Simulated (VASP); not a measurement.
Here is a VASP 6.6.1 calculation.

INCAR

```
SYSTEM = TeSe2
  PREC = Accurate
  ENCUT = 520
  EDIFF = 1E-6
  ISMEAR = 0
  SIGMA = 0.05
  LREAL = .False.
  LASPH = .True.
  NELM = 80
  ALGO = Normal
  ISIF = 2
  LWAVE = .False.
  LCHARG = .True.
  LDIPOL = .True.
  IDIPOL = 3
  DIPOL = 0.5 0.5 0.500
  GGA = PE
  LELF = .True.
  LVHAR = .True.
  LVACPOTAV = .True.
```

Contents of KPOINTS:

```
Automatic mesh
0
Gamma
  6 5 1
  0 0 0
```

POSCAR

```
TeSe2
1.0
    4.3713238400      0.0000000000      0.0000000000
    0.0000000000      5.2857957799      0.0000000000
    0.0000000000      0.0000000000     24.8477282289
Se Te
6 3
Direct
    0.3768887300      0.8236648676      0.3018384591
    0.3768887300      0.1339353709      0.3727869219
    0.8768887300      0.8024649868      0.4645257686
    0.8768887300      0.1127354901      0.5354742314
    0.3768887300      0.7812651060      0.6272130781
    0.3768887300      0.0915356093      0.6981615409
    0.7462215400      0.4788001192      0.3373126905
    0.2462215400      0.4576002384      0.5000000000
    0.7462215400      0.4364003577      0.6626873095
```

Potentials or basis: VASP PAW PBE potentials, release 64 (Se, Te).

The run is started by

```bash
$ cat potpaw_PBE.64/Se/POTCAR potpaw_PBE.64/Te/POTCAR > POTCAR
$ mpirun -np 1 vasp_std > vasp.out
```

Task: What does it give for the ionisation potential of the upper face?

Result: 5.17 eV.

Task: Predict the largest force.

Result: 0.321 eV/Å.

Forces in eV/Å, atoms in the order of the input:
```
Se  -0.030  0.018 -0.117
Se  -0.179 -0.024  0.168
Se  -0.156 -0.016 -0.265
Se  -0.156  0.016  0.265
Se  -0.179  0.024 -0.168
Se  -0.030 -0.018  0.117
Te   0.204  0.029 -0.044
Te   0.321  0.000  0.000
Te   0.204 -0.029  0.044
```

Time and hardware: the VASP run behind this took 4.3 min of wall time on one MPI rank of Intel Xeon Platinum 8488C (Sapphire Rapids). The host was shared, so the time is rough.
